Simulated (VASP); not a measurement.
# B16As15 (a cell with a defect) in VASP: notebook

The runs below take B16As15 (a cell with a defect) through single point, with PBE.

Everything below comes from runs of VASP 6.6.1. Logs are shortened: lines on timing, memory, paths and dates and some standing lists are left out, and cuts for length are marked.

### 1 The cell of the first run

The cell holds a defect, 31 atoms: a = 8.330 Å, b = 8.330 Å, c = 8.330 Å, α = 109.47°, β = 109.47°, γ = 109.47°.

### 2 Single point, PBE, collinear spin

Input file INCAR:

```
SYSTEM = B16As15
PREC = Accurate ; ENCUT = 420
EDIFF = 1E-6 ; ISMEAR = 0
SIGMA = 0.01 ; LREAL = Auto
LASPH = .TRUE. ; NELM = 200
ALGO = Normal ; ISIF = 2
LWAVE = .FALSE. ; LCHARG = .TRUE.
ISPIN = 2 ; MAGMOM = 0.01 0.01 0.01 0.12 0.01 0.01 0.01 0.01 0.01 0.01 0.12 0.01 0.01 0.12 0.12 0.01 0 0 0 0 0 0 0 0 0 0 0 0 0 0 0
LORBIT = 11 ; NUPDOWN = 1.0
GGA = PE ; LELF = .TRUE.
LVHAR = .TRUE. ; NBANDS = 86
GGA_COMPAT = .FALSE.
```

Input file KPOINTS:

```
Automatic mesh
0
Gamma
  1 1 1
  0.25 0.25 0.25
```

Input file POSCAR:

```
B16As15
1.0
   -4.8093418000      4.8093418000     -4.8093418000
    4.8093418000      4.8093418000      4.8093418000
    4.8093418000     -4.8093418000     -4.8093418000
B As
16 15
Direct
    0.0000000000      0.0000000000      0.7500000000
    0.0000000000      0.2500000000      0.5000000000
    0.0000000000      0.5000000000      0.2500000000
    0.0000000000      0.7500000000      0.0000000000
    0.2500000000      0.0000000000      0.5000000000
    0.2500000000      0.2500000000      0.2500000000
    0.2500000000      0.5000000000      0.0000000000
    0.2500000000      0.7500000000      0.7500000000
    0.5000000000      0.0000000000      0.2500000000
    0.5000000000      0.2500000000      0.0000000000
    0.5000000000      0.5000000000      0.7500000000
    0.5000000000      0.7500000000      0.5000000000
    0.7500000000      0.0000000000      0.0000000000
    0.7500000000      0.2500000000      0.7500000000
    0.7500000000      0.5000000000      0.5000000000
    0.7500000000      0.7500000000      0.2500000000
    0.0000000000      0.0000000000      0.0000000000
    0.0000000000      0.2500000000      0.7500000000
    0.0000000000      0.5000000000      0.5000000000
    0.0000000000      0.7500000000      0.2500000000
    0.2500000000      0.0000000000      0.7500000000
    0.2500000000      0.2500000000      0.5000000000
    0.2500000000      0.5000000000      0.2500000000
    0.2500000000      0.7500000000      0.0000000000
    0.5000000000      0.0000000000      0.5000000000
    0.5000000000      0.2500000000      0.2500000000
    0.5000000000      0.5000000000      0.0000000000
    0.5000000000      0.7500000000      0.7500000000
    0.7500000000      0.0000000000      0.2500000000
    0.7500000000      0.2500000000      0.0000000000
    0.7500000000      0.7500000000      0.5000000000
```

Potentials or basis: VASP PAW PBE potentials, release 64 (B, As).

Started as:

```
> cat potpaw_PBE.64/B/POTCAR potpaw_PBE.64/As/POTCAR > POTCAR
> mpirun -np 1 vasp_std > vasp.out
```

OUTCAR:

```text
SYSTEM = B16As15
   PREC = Accurate
   ENCUT = 420
   EDIFF = 1E-6
   ISMEAR = 0
   LREAL = Auto
   LASPH = .TRUE.
   NELM = 200
   ISIF = 2
   ISPIN = 2
   LORBIT = 11
   NUPDOWN = 1.0
   GGA = PE

 ion  position               nearest neighbor table
   1  0.000  0.000  0.750-  17 2.08  18 2.08  21 2.08  31 2.08
   2  0.000  0.250  0.500-  18 2.08  19 2.08  22 2.08  29 2.08
   3  0.000  0.500  0.250-  19 2.08  20 2.08  23 2.08  30 2.08
   4  0.000  0.750  0.000-  17 2.08  20 2.08  24 2.08
   5  0.250  0.000  0.500-  20 2.08  21 2.08  22 2.08  25 2.08
   6  0.250  0.250  0.250-  17 2.08  22 2.08  23 2.08  26 2.08
   7  0.250  0.500  0.000-  18 2.08  23 2.08  24 2.08  27 2.08
   8  0.250  0.750  0.750-  19 2.08  21 2.08  24 2.08  28 2.08
   9  0.500  0.000  0.250-  24 2.08  25 2.08  26 2.08  29 2.08
  10  0.500  0.250  0.000-  21 2.08  26 2.08  27 2.08  30 2.08
  11  0.500  0.500  0.750-  22 2.08  27 2.08  28 2.08
  12  0.500  0.750  0.500-  23 2.08  25 2.08  28 2.08  31 2.08
  13  0.750  0.000  0.000-  17 2.08  28 2.08  29 2.08  30 2.08
  14  0.750  0.250  0.750-  18 2.08  25 2.08  30 2.08
  15  0.750  0.500  0.500-  19 2.08  26 2.08  31 2.08
  16  0.750  0.750  0.250-  20 2.08  27 2.08  29 2.08  31 2.08
  17  0.000  0.000  0.000-   1 2.08   4 2.08   6 2.08  13 2.08
  18  0.000  0.250  0.750-   1 2.08   2 2.08   7 2.08  14 2.08
  19  0.000  0.500  0.500-   2 2.08   3 2.08   8 2.08  15 2.08
  20  0.000  0.750  0.250-   3 2.08   4 2.08   5 2.08  16 2.08
  21  0.250  0.000  0.750-   1 2.08   5 2.08   8 2.08  10 2.08
[... 8 lines left out ...]
  30  0.750  0.250  0.000-   3 2.08  10 2.08  13 2.08  14 2.08
  31  0.750  0.750  0.500-   1 2.08  12 2.08  15 2.08  16 2.08

  LATTYP: Found a body centered cubic cell.
 ALAT       =     9.6186836000

  Lattice vectors:

 A1 = (  -4.8093418000,   4.8093418000,  -4.8093418000)
 A2 = (   4.8093418000,   4.8093418000,   4.8093418000)
 A3 = (   4.8093418000,  -4.8093418000,  -4.8093418000)

Analysis of symmetry for initial positions (statically):
=====================================================================
 Subroutine PRICEL returns:
 Original cell was already a primitive cell.

 Routine SETGRP: Setting up the symmetry group for a
 body centered cubic supercell.

 Subroutine GETGRP returns: Found 24 space group operations
 (whereof  2 operations were pure point group operations)
 out of a pool of 48 trial point group operations.

The static configuration has the point symmetry C_1h.
 The point group associated with its full space group is T_d .

Analysis of symmetry for dynamics (positions and initial velocities):
=====================================================================
 Subroutine PRICEL returns:
 Original cell was already a primitive cell.

 Routine SETGRP: Setting up the symmetry group for a
 body centered cubic supercell.

 Subroutine GETGRP returns: Found 24 space group operations
 (whereof  2 operations were pure point group operations)
 out of a pool of 48 trial point group operations.

The dynamic configuration has the point symmetry C_1h.
 The point group associated with its full space group is T_d .

Analysis of structural, dynamic, and magnetic symmetry:
=====================================================================
 Subroutine PRICEL returns:
 Original cell was already a primitive cell.

 Routine SETGRP: Setting up the symmetry group for a
 body centered cubic supercell.

 Subroutine GETGRP returns: Found 24 space group operations
 (whereof  2 operations were pure point group operations)
 out of a pool of 48 trial point group operations.

The overall configuration has the point symmetry C_1h.
 The point group associated with its full space group is T_d .

 Subroutine INISYM returns: Found 24 space group operations
 (whereof  2 operations are pure point group operations),
 and found     1 'primitive' translations

----------------------------------------------------------------------------------------

                                     Primitive cell

  volume of cell :     444.9559

  direct lattice vectors                    reciprocal lattice vectors
    -4.809341800  4.809341800 -4.809341800     0.000000000  0.103964330 -0.103964330
     4.809341800  4.809341800  4.809341800     0.103964330  0.103964330  0.000000000
     4.809341800 -4.809341800 -4.809341800     0.103964330  0.000000000 -0.103964330

  length of vectors
     8.330024349  8.330024349  8.330024349     0.147027766  0.147027766  0.147027766

  position of ions in fractional coordinates (direct lattice)
     0.000000000  0.000000000  0.750000000
     0.000000000  0.250000000  0.500000000
     0.000000000  0.500000000  0.250000000
     0.000000000  0.750000000  0.000000000
     0.250000000  0.000000000  0.500000000
     0.250000000  0.250000000  0.250000000
[... 23 lines left out ...]
     0.750000000  0.250000000  0.000000000
     0.750000000  0.750000000  0.500000000

  ion indices of the primitive-cell ions
   primitive index   ion index
                 1           1
                 2           2
                 3           3
                 4           4
                 5           5
                 6           6
[... 23 lines left out ...]
                30          30
                31          31

----------------------------------------------------------------------------------------

 KPOINTS: Automatic mesh

Automatic generation of k-mesh.
 Grid dimensions read from file:
 generate k-points for:    1    1    1

 Generating k-lattice:

  Cartesian coordinates                     Fractional coordinates (reciprocal lattice)
     0.000000000  0.103964330 -0.103964330     1.000000000  0.000000000  0.000000000
     0.103964330  0.103964330  0.000000000     0.000000000  1.000000000  0.000000000
     0.103964330  0.000000000 -0.103964330     0.000000000  0.000000000  1.000000000

  Length of vectors
     0.147027766  0.147027766  0.147027766

  Shift w.r.t. Gamma in fractional coordinates (k-lattice)
     0.250000000  0.250000000  0.250000000

 Subroutine IBZKPT returns following result:
 ===========================================

 Found      1 irreducible k-points:

 Following reciprocal coordinates:
            Coordinates               Weight
  0.250000  0.250000  0.250000      2.000000
   k-points           NKPTS =      1   k-points in BZ     NKDIM =      1   number of bands    NBANDS=     86
   number of dos      NEDOS =    301   number of ions     NIONS =     31
   total plane-waves  NPLWV = 175616
   dimension x,y,z NGX =    56 NGY =   56 NGZ =   56
   dimension x,y,z NGXF=   112 NGYF=  112 NGZF=  112
   ions per type =              16  15
   NGX,Y,Z   is equivalent  to a cutoff of  11.18, 11.18, 11.18 a.u.
   NGXF,Y,Z  is equivalent  to a cutoff of  22.35, 22.35, 22.35 a.u.
 SYSTEM =  B16As15
   PREC   = accura    normal or accurate (medium, high low for compatibility)
   ISTART =      0    job   : 0-new  1-cont  2-samecut
   ICHARG =      2    charge: 1-file 2-atom 10-const
   ISPIN  =      2    spin polarized calculation?
   LNONCOLLINEAR =      F non collinear calculations
   LSORBIT =      F    spin-orbit coupling
   LASPH  =      T    aspherical Exc in radial PAW
   ENCUT  =  420.0 eV  30.87 Ry    5.56 a.u.  13.92 13.92 13.92*2*pi/ulx,y,z
   NELM   =    200;   NELMIN=  2; NELMDL= -5     # of ELM steps
   EDIFF  = 0.1E-05   stopping-criterion for ELM
   LREAL  =      T    real-space projection
   EDIFFG = 0.1E-04   stopping-criterion for IOM
   NSW    =      0    number of steps for IOM
   IBRION =     -1    ionic relax: 0-MD 1-quasi-New 2-CG
   NFREE  =      0    steps in history (QN), initial steepest desc. (CG)
   ISIF   =      2    stress and relaxation
   ISYM   =      2    0-nonsym 1-usesym 2-fastsym
   POTIM  = 0.5000    time-step for ionic-motion
   TEBEG  =    0.0;   TEEND  =   0.0 temperature during run
   PSTRESS=    0.0 pullay stress
   NELECT =     123.0000    total number of electrons
   NUPDOWN=       1.0000    fix difference up-down
   EMIN   =  10.00;   EMAX   =-10.00  energy-range for DOS
   EFERMI =   0.00;   METHOD = LEGACY
   ISMEAR =     0;   SIGMA  =   0.01  broadening in eV -4-tet -1-fermi 0-gaus
   EFERMI_NEDOS =   21; number of points for ismear=-14 and -15
   IALGO  =     38    algorithm
   IMIX   =      4    mixing-type and parameters
     AMIX     =   0.40;   BMIX     =  1.00
     AMIX_MAG =   1.60;   BMIX_MAG =  1.00
  volume/ion in A,a.u.               =      14.35        96.86
  Fermi-wavevector in a.u.,A,eV,Ry     =   1.066443  2.015285 15.473909  1.137300
  Thomas-Fermi vector in A             =   2.202027
   LORBIT       =     11    0 simple, 1 ext, 2 COOP (PROOUT), +10 PAW based schemes
   GGA     = PE    functional components
   LHFCALC =     F    Hartree Fock is set to
   AEXX    =    0.0000 exact exchange contribution
   IVDW    =     0    specifies the selected vdW correction
   LEPSILON=     F    determine dielectric tensor
   LRPA    =     F    only Hartree local field effects (RPA)
 spin polarized calculation
 Gauss-broadening in eV      SIGMA  =   0.01
  energy-cutoff  :      420.00
  volume of cell :      444.96
 maximum number of plane-waves:      8676
 NGX is ok and might be reduce to    56
   NGX = 27   NGY = 27   NGZ = 27

 number of electron     122.9999996 magnetization       1.0000546

 Free energy of the ion-electron system (eV)
  ---------------------------------------------------
  ext. energy  EPLUGINS =         0.00000000
  ---------------------------------------------------
  free energy    TOTEN  =      -170.43294044 eV

  energy without entropy =     -170.42522733  energy(sigma->0) =     -170.42908388

 E-fermi :   4.4283     XC(G=0): -10.2945

 val. band max:        4.3310024199   @ k =   0.2500   0.2500   0.2500
 cond. band min:       6.3241460352   @ k =   0.2500   0.2500   0.2500
 fundamental gap:      1.9931436153
 Fermi energy:         6.3211003705

 spin component 1

 k-point     1 :       0.2500    0.2500    0.2500
  band No.  band energies     occupation
      1      -8.7925      1.00000
      2      -8.7925      1.00000
      3      -8.7925      1.00000
      4      -8.3486      1.00000
      5      -6.5983      1.00000
      6      -6.5983      1.00000
[... 65 lines left out ...]
     72       8.1351      0.00000
     73       8.1498      0.00000
 Fermi energy:         4.4282951646

 spin component 2

 k-point     1 :       0.2500    0.2500    0.2500
  band No.  band energies     occupation
      1      -8.7793      1.00000
      2      -8.7793      1.00000
      3      -8.7793      1.00000
      4      -8.3243      1.00000
      5      -6.5868      1.00000
      6      -6.5868      1.00000
[... 65 lines left out ...]
     72       8.1802      0.00000
     73       8.1825      0.00000
 [bands above 73 left out]

------------------------ aborting loop because EDIFF is reached ----------------------------------------

  FORCE on cell =-STRESS in cart. coord.  units (eV):
  Direction    XX          YY          ZZ          XY          YZ          ZX
  --------------------------------------------------------------------------------------
  -------------------------------------------------------------------------------------
  Total       -2.9839073     -2.9839073     -2.9839073      0.0000000     -0.0000000      0.0000000
  in kB      -10.7443213    -10.7443213    -10.7443213      0.0000000     -0.0000000      0.0000000
  external PRESSURE =     -10.7443213 kB  Pullay stress =       0.0000000 kB

 VOLUME and BASIS-vectors are now :
 -----------------------------------------------------------------------------
  energy-cutoff  :      420.00
  volume of cell :      444.96
      direct lattice vectors                 reciprocal lattice vectors
    -4.809341800  4.809341800 -4.809341800     0.000000000  0.103964330 -0.103964330
     4.809341800  4.809341800  4.809341800     0.103964330  0.103964330  0.000000000
     4.809341800 -4.809341800 -4.809341800     0.103964330  0.000000000 -0.103964330

 POSITION                                       TOTAL-FORCE (eV/Angst)
 -----------------------------------------------------------------------------------
      3.60701     -3.60701     -3.60701        -0.024271     -0.101101     -0.024271
      3.60701     -1.20234     -1.20234         0.101101     -0.024271      0.024271
      3.60701      1.20234      1.20234        -0.024271      0.024271      0.101101
      3.60701      3.60701      3.60701         0.465673      0.465673     -0.465673
      1.20234     -1.20234     -3.60701         0.024271      0.101101     -0.024271
      1.20234      1.20234     -1.20234         0.024271      0.024271     -0.101101
[... 23 lines left out ...]
     -2.40467      4.80934     -2.40467         0.182043      0.413066      0.413066
      2.40467      4.80934     -2.40467         0.182043     -0.413066     -0.413066
 -----------------------------------------------------------------------------------
    total drift:                                0.000020      0.000020     -0.000020

  FREE ENERGIE OF THE ION-ELECTRON SYSTEM (eV)
  ---------------------------------------------------
  free  energy   TOTEN  =      -170.4329404416 eV

  energy  without entropy=     -170.4252273256  energy(sigma->0) =     -170.42908388

 total charge

# of ion       s       p       d       tot
------------------------------------------
    1        0.649   1.166   0.000   1.815
    2        0.649   1.166   0.000   1.815
    3        0.649   1.166   0.000   1.815
    4        0.669   1.014   0.000   1.683
    5        0.649   1.166   0.000   1.815
    6        0.649   1.166   0.000   1.815
[... 23 lines left out ...]
   30        1.165   1.651   0.084   2.901
   31        1.165   1.651   0.084   2.901
--------------------------------------------------
tot         27.947  42.824   1.262  72.034

 magnetization (x)

# of ion       s       p       d       tot
------------------------------------------
    1        0.002   0.007   0.000   0.009
    2        0.002   0.007   0.000   0.009
    3        0.002   0.007   0.000   0.009
    4        0.025   0.081   0.000   0.106
    5        0.002   0.007   0.000   0.009
    6        0.002   0.007   0.000   0.009
[... 23 lines left out ...]
   30       -0.001  -0.003   0.003  -0.001
   31       -0.001  -0.003   0.003  -0.001
--------------------------------------------------
tot          0.114   0.390   0.032   0.536
```

Run time: 4 min. Hardware: 1 thread of Intel Xeon 8259CL, shared host; peak memory 0.54 GiB.

What came out:

```
Free energy                                           : -170.4329 eV
Pressure                                              : -1.1 GPa
Largest force                                         : 0.807 eV/Å
Net moment                                            : 1.00 μB per cell
Site moments                                          : B +0.01, +0.11 (each value once); As -0.00, +0.01 (each value once) μB
Valence electrons inside the program's atomic spheres : B 1.81, 1.68 (each value once); As 2.90
```

Forces in eV/Å, atoms in the order of the input:
```
B   -0.024 -0.101 -0.024
B    0.101 -0.024  0.024
B   -0.024  0.024  0.101
B    0.466  0.466 -0.466
B    0.024  0.101 -0.024
B    0.024  0.024 -0.101
B    0.024 -0.024  0.101
B    0.024 -0.101  0.024
B    0.101  0.024 -0.024
B   -0.024  0.101  0.024
B    0.466 -0.466  0.466
B   -0.024 -0.024 -0.101
B   -0.101 -0.024 -0.024
B   -0.466 -0.466 -0.466
B   -0.466  0.466  0.466
B   -0.101  0.024  0.024
As  -0.413 -0.413  0.182
As   0.413  0.182  0.413
As   0.413 -0.413 -0.182
As  -0.413 -0.182  0.413
As   0.000  0.000  0.000
As  -0.182  0.413 -0.413
As   0.000  0.000  0.000
As  -0.182 -0.413  0.413
As   0.413  0.413  0.182
As   0.413 -0.182 -0.413
As  -0.413  0.413 -0.182
As  -0.413  0.182 -0.413
As   0.000  0.000  0.000
As   0.182  0.413  0.413
As   0.182 -0.413 -0.413
```

Caveat: the k points lie up to 0.92 Å⁻¹ apart; the total moment is fixed, so each spin has its own Fermi level.

### 3 Single point, PBE, collinear spin

Input file INCAR:

```
PREC = Accurate
ENCUT = 420
EDIFF = 1E-6
ISMEAR = 0
SIGMA = 0.01
LREAL = Auto
LASPH = True
NELM = 200
ALGO = Normal
ISIF = 2
LWAVE = False
LCHARG = False
ISPIN = 2
MAGMOM = 0.03 0.03 0.03 0.01 0.03 0.03 0.03 0.03 0.03 0.03 0.01 0.03 0.03 0.01 0.01 0.03 0.01 0.01 0.01 0.01 0.02 0.01 0.02 0.01 0.01 0.01 0.01 0.01 0.02 0.01 0.01
LORBIT = 11
NUPDOWN = 1.0
GGA = PE
NELECT = 121.0
NBANDS = 86
GGA_COMPAT = False
```

KPOINTS is that of step 2.

POSCAR is that of step 2.

Potentials or basis: VASP PAW PBE potentials, release 64 (B, As).

Started as:

```
> cat potpaw_PBE.64/B/POTCAR potpaw_PBE.64/As/POTCAR > POTCAR
> mpirun -np 1 vasp_std > vasp.out
```

It took 4.8 min on 1 thread of Intel Xeon 8259CL, shared host; peak memory 0.55 GiB.

The run converged. Its results:

- Free energy: -181.1254 eV
- Largest force: 0.775 eV/Å
- Net moment: 1.00 μB per cell
- Site moments: B +0.03, +0.01 (each value once); As +0.02, +0.03 (each value once) μB
- Valence electrons inside the program's atomic spheres: B 1.79, 1.65 (each value once); As 2.87

Forces in eV/Å, atoms in the order of the input:
```
B    0.034 -0.136  0.034
B    0.136  0.034 -0.034
B    0.034 -0.034  0.136
B    0.448  0.448 -0.448
B   -0.034  0.136  0.034
B   -0.034 -0.034 -0.136
B   -0.034  0.034  0.136
B   -0.034 -0.136 -0.034
B    0.136 -0.034  0.034
B    0.034  0.136 -0.034
B    0.448 -0.448  0.448
B    0.034  0.034 -0.136
B   -0.136  0.034  0.034
B   -0.448 -0.448 -0.448
B   -0.448  0.448  0.448
B   -0.136 -0.034 -0.034
As  -0.399 -0.399  0.241
As   0.399  0.241  0.399
As   0.399 -0.399 -0.241
As  -0.399 -0.241  0.399
As   0.000  0.000  0.000
As  -0.241  0.399 -0.399
As   0.000  0.000  0.000
As  -0.241 -0.399  0.399
As   0.399  0.399  0.241
As   0.399 -0.241 -0.399
As  -0.399  0.399 -0.241
As  -0.399  0.241 -0.399
As   0.000  0.000  0.000
As   0.241  0.399  0.399
As   0.241 -0.399 -0.399
```

Caveat: the k points lie up to 0.92 Å⁻¹ apart; the cell carries a net charge on a neutralising background, which shifts energy and pressure; the cell is charged against a uniform background, so pressure and absolute levels hang on convention; the total moment is fixed, so each spin has its own Fermi level.
